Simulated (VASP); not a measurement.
# La2Fe2Si2C (C2/m) in VASP: single point with PBEsol

Aim: the single point of La2Fe2Si2C with PBEsol.

All numbers are computed with VASP 6.6.1; they aren't measurements. Logs are shortened: lines on timing, memory, paths and dates and some standing lists are left out, and cuts for length are marked.

## 1. The cell of the first run

Symmetry: C2/m, No. 12, monoclinic system. The conventional cell has a = 10.823 Å, b = 3.987 Å, c = 7.055 Å, α = 90.00°, β = 128.26°, γ = 90.00°. Within 2.4 Å of C (site symmetry 2/m) lie 2 Fe at 1.78 Å. Fe (site symmetry m) has 1 C at 1.78 Å and 3 Si at 2.27 to 2.28 Å within 2.4 Å. La (site symmetry m) has 2 C at 2.70 Å and 6 Si at 3.04 to 3.46 Å and 6 Fe at 3.09 to 3.41 Å and 6 La at 3.63 to 3.99 Å within 4.0 Å. Within 3.5 Å of Si (site symmetry m) lie 3 Fe at 2.27 to 2.28 Å and 6 La at 3.04 to 3.46 Å and 3 Si at 3.33 to 3.47 Å and 3 C at 3.36 to 3.37 Å.

## 2. Single point, PBEsol

File INCAR:

```
SYSTEM = La2Fe2Si2C
PREC     = Accurate       ! precision mode
ENCUT    = 520            ! plane-wave cutoff, eV
EDIFF    = 1E-7           ! SCF threshold, eV
ISMEAR   = 0              ! smearing method
SIGMA    = 0.05           ! smearing width, eV
LREAL    = Auto         
LASPH    = .True.         ! aspherical terms in the spheres
NELM     = 60             ! most SCF steps
ALGO     = Normal         ! electronic algorithm
ISIF     = 2              ! what is computed and relaxed
LWAVE    = .False.        ! write WAVECAR
LCHARG   = .False.        ! write CHGCAR
GGA      = PS             ! functional
NBANDS   = 91             ! bands
```

File KPOINTS:

```
Automatic mesh
0
Gamma
  4 3 3
  0.5 0 0
```

File POSCAR:

```
La2Fe2Si2C
1.0
    4.3014849408      0.0000000000     -5.5923796254
   -5.4111115415     -5.9812158919      0.0658493598
   -5.4111115415      5.9812158919      0.0658493598
C Fe La Si
3 6 6 6
Direct
    0.0000000000      0.3333333333      0.6666666667
    0.0000000000      0.6666666667      0.3333333333
    0.0000000000      0.0000000000      0.0000000000
    0.0812806960      0.5251661454      0.8584994787
    0.0812806960      0.8584994787      0.5251661454
    0.0812806960      0.1918328121      0.1918328121
    0.9187193040      0.1415005213      0.4748338546
    0.9187193040      0.4748338546      0.1415005213
    0.9187193040      0.8081671879      0.8081671879
    0.3031703211      0.8917029042      0.2250362375
    0.3031703211      0.2250362375      0.8917029042
    0.3031703211      0.5583695709      0.5583695709
    0.6968296789      0.7749637625      0.1082970958
    0.6968296789      0.1082970958      0.7749637625
    0.6968296789      0.4416304291      0.4416304291
    0.7530052523      0.5184445150      0.8517778484
    0.7530052523      0.8517778484      0.5184445150
    0.7530052523      0.1851111817      0.1851111817
    0.2469947477      0.1482221516      0.4815554850
    0.2469947477      0.4815554850      0.1482221516
    0.2469947477      0.8148888183      0.8148888183
```

Potentials or basis: VASP PAW PBE potentials, release 64 (C, Fe, La, Si).

The run is started by

```bash
$ cat potpaw_PBE.64/C/POTCAR potpaw_PBE.64/Fe/POTCAR potpaw_PBE.64/La/POTCAR potpaw_PBE.64/Si/POTCAR > POTCAR
$ mpirun -np 1 vasp_std > vasp.out
```

OUTCAR:

```text
SYSTEM = La2Fe2Si2C
   PREC = Accurate
   ENCUT = 520
   EDIFF = 1E-7
   ISMEAR = 0
   LREAL = Auto
   LASPH = .True.
   NELM = 60
   ISIF = 2
   GGA = PS

 ion  position               nearest neighbor table
   1  0.000  0.333  0.667-   4 1.78   7 1.78  11 2.70  14 2.70  12 2.70  15 2.70
   2  0.000  0.667  0.333-   5 1.78   8 1.78  10 2.70  13 2.70  12 2.70  15 2.70
   3  0.000  0.000  0.000-   6 1.78   9 1.78  10 2.70  11 2.70  13 2.70  14 2.70
   4  0.081  0.525  0.858-   1 1.78  16 2.27  21 2.28  20 2.28   9 2.94   8 2.94  15 3.09  14 3.09
                            10 3.24  12 3.36  11 3.36
   5  0.081  0.858  0.525-   2 1.78  17 2.27  21 2.28  19 2.28   9 2.94   7 2.94  15 3.09  13 3.09
                            11 3.24  12 3.36  10 3.36
   6  0.081  0.192  0.192-   3 1.78  18 2.27  19 2.28  20 2.28   8 2.94   7 2.94  14 3.09  13 3.09
                            12 3.24  10 3.36  11 3.36
   7  0.919  0.142  0.475-   1 1.78  19 2.27  18 2.28  17 2.28   6 2.94   5 2.94  12 3.09  11 3.09
                            13 3.24  15 3.36  14 3.36
   8  0.919  0.475  0.142-   2 1.78  20 2.27  18 2.28  16 2.28   6 2.94   4 2.94  12 3.09  10 3.09
                            14 3.24  15 3.36  13 3.36
   9  0.919  0.808  0.808-   3 1.78  21 2.27  17 2.28  16 2.28   5 2.94   4 2.94  11 3.09  10 3.09
                            15 3.24  13 3.36  14 3.36
  10  0.303  0.892  0.225-   2 2.70   3 2.70  19 3.04   9 3.09   8 3.09  20 3.13  21 3.13   4 3.24
                            18 3.25  17 3.25   5 3.36   6 3.36  13 3.63
[... 30 lines left out ...]
 A1 = (  -5.4111115415,  -5.9812158919,   0.0658493598)
 A2 = (  -5.4111115415,   5.9812158919,   0.0658493598)
 A3 = (   4.3014849408,   0.0000000000,  -5.5923796254)

Analysis of symmetry for initial positions (statically):
=====================================================================
 Subroutine PRICEL returns following result:

  LATTYP: Found a base centered monoclinic cell.
 ALAT       =    10.8230243930
 B/A-ratio  =     0.3684254157
 C/A-ratio  =     0.6518802557
 COS(beta)  =    -0.6192800932

  Lattice vectors:

 A1 = (   5.4111115415,  -1.9937386310,  -0.0658493598)
 A2 = (   5.4111115415,   1.9937386298,  -0.0658493598)
 A3 = (  -4.3014849408,   0.0000000000,   5.5923796254)

   3 primitive cells build up your supercell.

 Routine SETGRP: Setting up the symmetry group for a
 base centered monoclinic supercell.

 Subroutine GETGRP returns: Found  4 space group operations
 (whereof  4 operations were pure point group operations)
 out of a pool of  4 trial point group operations.

The static configuration has the point symmetry C_2h.

Analysis of symmetry for dynamics (positions and initial velocities):
=====================================================================
 Subroutine PRICEL returns following result:

  LATTYP: Found a base centered monoclinic cell.
 ALAT       =    10.8230243930
 B/A-ratio  =     0.3684254157
 C/A-ratio  =     0.6518802557
 COS(beta)  =    -0.6192800932

  Lattice vectors:

 A1 = (   5.4111115415,  -1.9937386310,  -0.0658493598)
 A2 = (   5.4111115415,   1.9937386298,  -0.0658493598)
 A3 = (  -4.3014849408,   0.0000000000,   5.5923796254)

   3 primitive cells build up your supercell.

 Routine SETGRP: Setting up the symmetry group for a
 base centered monoclinic supercell.

 Subroutine GETGRP returns: Found  4 space group operations
 (whereof  4 operations were pure point group operations)
 out of a pool of  4 trial point group operations.

The dynamic configuration has the point symmetry C_2h.

 Subroutine INISYM returns: Found  4 space group operations
 (whereof  4 operations are pure point group operations),
 and found     3 'primitive' translations

----------------------------------------------------------------------------------------

                                     Primitive cell

  volume of cell :     119.5356

  direct lattice vectors                    reciprocal lattice vectors
     5.411111542 -1.993738631 -0.065849360     0.093275538 -0.250785129  0.071744650
     5.411111542  1.993738630 -0.065849360     0.093275538  0.250785129  0.071744650
    -4.301484941  0.000000000  5.592379625     0.002196609  0.000000000  0.180504319

  length of vectors
     5.767101350  5.767101350  7.055315909     0.277021302  0.277021302  0.180517685

  position of ions in fractional coordinates (direct lattice)
     1.000000000  0.000000000  0.000000000
[... 24 lines left out ...]

 Generating k-lattice:

  Cartesian coordinates                     Fractional coordinates (reciprocal lattice)
    -0.000549152  0.000000000 -0.045126080     0.250000000 -0.000000000 -0.000000000
    -0.031091846 -0.027865014 -0.023914883     0.000000000  0.333333333 -0.000000000
    -0.031091846  0.027865014 -0.023914883     0.000000000 -0.000000000  0.333333333

  Length of vectors
     0.045129421  0.048115315  0.048115315

  Shift w.r.t. Gamma in fractional coordinates (k-lattice)
     0.500000000  0.000000000  0.000000000

 Subroutine IBZKPT returns following result:
 ===========================================

 Found     12 irreducible k-points:

 Following reciprocal coordinates:
            Coordinates               Weight
  0.125000  0.000000  0.000000      2.000000
  0.375000  0.000000  0.000000      2.000000
  0.125000  0.333333  0.000000      4.000000
  0.375000  0.333333  0.000000      4.000000
 -0.375000  0.333333  0.000000      4.000000
 -0.125000  0.333333  0.000000      4.000000
  0.125000  0.333333  0.333333      2.000000
  0.375000  0.333333  0.333333      2.000000
 -0.375000  0.333333  0.333333      2.000000
 -0.125000  0.333333  0.333333      2.000000
  0.125000 -0.333333  0.333333      4.000000
  0.375000 -0.333333  0.333333      4.000000
   k-points           NKPTS =     12   k-points in BZ     NKDIM =     12   number of bands    NBANDS=     91
   number of dos      NEDOS =    301   number of ions     NIONS =     21
   total plane-waves  NPLWV = 194400
   dimension x,y,z NGX =    54 NGY =   60 NGZ =   60
   dimension x,y,z NGXF=   108 NGYF=  120 NGZF=  120
   ions per type =               3   6   6   6
   NGX,Y,Z   is equivalent  to a cutoff of  12.72, 12.37, 12.37 a.u.
   NGXF,Y,Z  is equivalent  to a cutoff of  25.45, 24.73, 24.73 a.u.
 SYSTEM =  La2Fe2Si2C
   PREC   = accura    normal or accurate (medium, high low for compatibility)
   ISTART =      0    job   : 0-new  1-cont  2-samecut
   ICHARG =      2    charge: 1-file 2-atom 10-const
   ISPIN  =      1    spin polarized calculation?
   LNONCOLLINEAR =      F non collinear calculations
   LSORBIT =      F    spin-orbit coupling
   LASPH  =      T    aspherical Exc in radial PAW
   ENCUT  =  520.0 eV  38.22 Ry    6.18 a.u.  13.12 15.00 15.00*2*pi/ulx,y,z
   NELM   =     60;   NELMIN=  2; NELMDL= -5     # of ELM steps
   EDIFF  = 0.1E-06   stopping-criterion for ELM
   LREAL  =      T    real-space projection
   EDIFFG = 0.1E-05   stopping-criterion for IOM
   NSW    =      0    number of steps for IOM
   IBRION =     -1    ionic relax: 0-MD 1-quasi-New 2-CG
   NFREE  =      0    steps in history (QN), initial steepest desc. (CG)
   ISIF   =      2    stress and relaxation
   ISYM   =      2    0-nonsym 1-usesym 2-fastsym
   POTIM  = 0.5000    time-step for ionic-motion
   TEBEG  =    0.0;   TEEND  =   0.0 temperature during run
   PSTRESS=    0.0 pullay stress
   NELECT =     150.0000    total number of electrons
   NUPDOWN=      -1.0000    fix difference up-down
   EMIN   =  10.00;   EMAX   =-10.00  energy-range for DOS
   EFERMI =   0.00;   METHOD = LEGACY
   ISMEAR =     0;   SIGMA  =   0.05  broadening in eV -4-tet -1-fermi 0-gaus
   EFERMI_NEDOS =   21; number of points for ismear=-14 and -15
   IALGO  =     38    algorithm
   IMIX   =      4    mixing-type and parameters
     AMIX     =   0.40;   BMIX     =  1.00
     AMIX_MAG =   1.60;   BMIX_MAG =  1.00
  volume/ion in A,a.u.               =      17.08       115.24
  Fermi-wavevector in a.u.,A,eV,Ry     =   1.224332  2.313652 20.394975  1.498988
  Thomas-Fermi vector in A             =   2.359410
   LORBIT       =      0    0 simple, 1 ext, 2 COOP (PROOUT), +10 PAW based schemes
   GGA     = PS    functional components
   LHFCALC =     F    Hartree Fock is set to
   AEXX    =    0.0000 exact exchange contribution
   IVDW    =     0    specifies the selected vdW correction
   LEPSILON=     F    determine dielectric tensor
   LRPA    =     F    only Hartree local field effects (RPA)
 non-spin polarized calculation
 Gauss-broadening in eV      SIGMA  =   0.05
  energy-cutoff  :      520.00
  volume of cell :      358.61
 maximum number of plane-waves:      9677
 NGX is ok and might be reduce to    54
   NGX = 27   NGY = 29   NGZ = 29

 number of electron     150.0000006 magnetization

 Free energy of the ion-electron system (eV)
  ---------------------------------------------------
  ext. energy  EPLUGINS =         0.00000000
  ---------------------------------------------------
  free energy    TOTEN  =      -162.45765398 eV

  energy without entropy =     -162.44824880  energy(sigma->0) =     -162.45295139

 E-fermi :   8.5013     XC(G=0): -11.2810

 val. band max:        8.4958529548   @ k =   0.3750  -0.3333   0.3333
 cond. band min:       8.5103754755   @ k =   0.3750  -0.3333   0.3333
 fundamental gap:      0.0145225207
 Fermi energy:         8.5012970721

 k-point     1 :       0.1250    0.0000    0.0000
  band No.  band energies     occupation
      1     -23.6034      2.00000
      2     -23.5330      2.00000
      3     -23.5330      2.00000
      4     -23.4707      2.00000
      5     -23.4707      2.00000
      6     -23.4592      2.00000
[... 1069 lines left out ...]
     86       9.7288      0.00000
     87      10.0018      0.00000
 [bands above 87 left out]

------------------------ aborting loop because EDIFF is reached ----------------------------------------

  FORCE on cell =-STRESS in cart. coord.  units (eV):
  Direction    XX          YY          ZZ          XY          YZ          ZX
  --------------------------------------------------------------------------------------
  -------------------------------------------------------------------------------------
  Total        1.5308414      0.3997372     -0.2452253      0.0000000      0.0000000      0.1214411
  in kB        6.8394696      1.7859397     -1.0956140      0.0000000      0.0000000      0.5425726
  external PRESSURE =       2.5099318 kB  Pullay stress =       0.0000000 kB

 VOLUME and BASIS-vectors are now :
 -----------------------------------------------------------------------------
  energy-cutoff  :      520.00
  volume of cell :      358.61
      direct lattice vectors                 reciprocal lattice vectors
     4.301484941  0.000000000 -5.592379625    -0.002196609  0.000000000 -0.180504319
    -5.411111542 -5.981215892  0.065849360    -0.093275538 -0.083595043 -0.071744650
    -5.411111542  5.981215892  0.065849360    -0.093275538  0.083595043 -0.071744650

 POSITION                                       TOTAL-FORCE (eV/Angst)
 -----------------------------------------------------------------------------------
     -5.41111      1.99374      0.06585         0.000000      0.000000     -0.000000
     -5.41111     -1.99374      0.06585         0.000000      0.000000     -0.000000
      0.00000      0.00000      0.00000         0.000000     -0.000000     -0.000000
     -7.13754      1.99374     -0.36344        -0.104054     -0.000000     -0.016446
     -7.13754     -1.99374     -0.36344        -0.104054     -0.000000     -0.016446
     -1.72643      0.00000     -0.42929        -0.104054     -0.000000     -0.016446
[... 13 lines left out ...]
     -2.34535     -1.99374     -1.33982         0.014465     -0.000000     -0.000950
     -7.75646      0.00000     -1.27397         0.014465     -0.000000     -0.000950
 -----------------------------------------------------------------------------------
    total drift:                                0.000000     -0.000000      0.000000

  FREE ENERGIE OF THE ION-ELECTRON SYSTEM (eV)
  ---------------------------------------------------
  free  energy   TOTEN  =      -162.4576539785 eV

  energy  without entropy=     -162.4482487995  energy(sigma->0) =     -162.45295139
```

Wall time 37 min (1 thread of Intel Xeon Platinum 8259CL at 2.50GHz (Skylake/Cascade Lake), shared host); peak memory 0.64 GiB.

Results:

```
Free energy            : -162.4577 eV
Pressure               : 0.3 GPa
Largest force          : 0.105 eV/Å
Band gap on the k mesh : zero (bands 75 and 76 overlap by 0.17 eV)
```

Forces on the atoms (eV/Å):
```
C    0.000  0.000  0.000
C    0.000  0.000  0.000
C    0.000  0.000  0.000
Fe  -0.104  0.000 -0.016
Fe  -0.104  0.000 -0.016
Fe  -0.104  0.000 -0.016
Fe   0.104  0.000  0.016
Fe   0.104  0.000  0.016
Fe   0.104  0.000  0.016
La  -0.017  0.000  0.027
La  -0.017  0.000  0.027
La  -0.017  0.000  0.027
La   0.017  0.000 -0.027
La   0.017  0.000 -0.027
La   0.017  0.000 -0.027
Si  -0.014  0.000  0.001
Si  -0.014  0.000  0.001
Si  -0.014  0.000  0.001
Si   0.014  0.000 -0.001
Si   0.014  0.000 -0.001
Si   0.014  0.000 -0.001
```

Caveat: the PAW data sets were made with another functional, which shifts forces and pressure a little; spin-orbit coupling is left out, which moves the levels of the heavy elements; the run has no spin polarisation. Spin polarisation is off, so any magnetic state and its effect on volume and gap are missing.
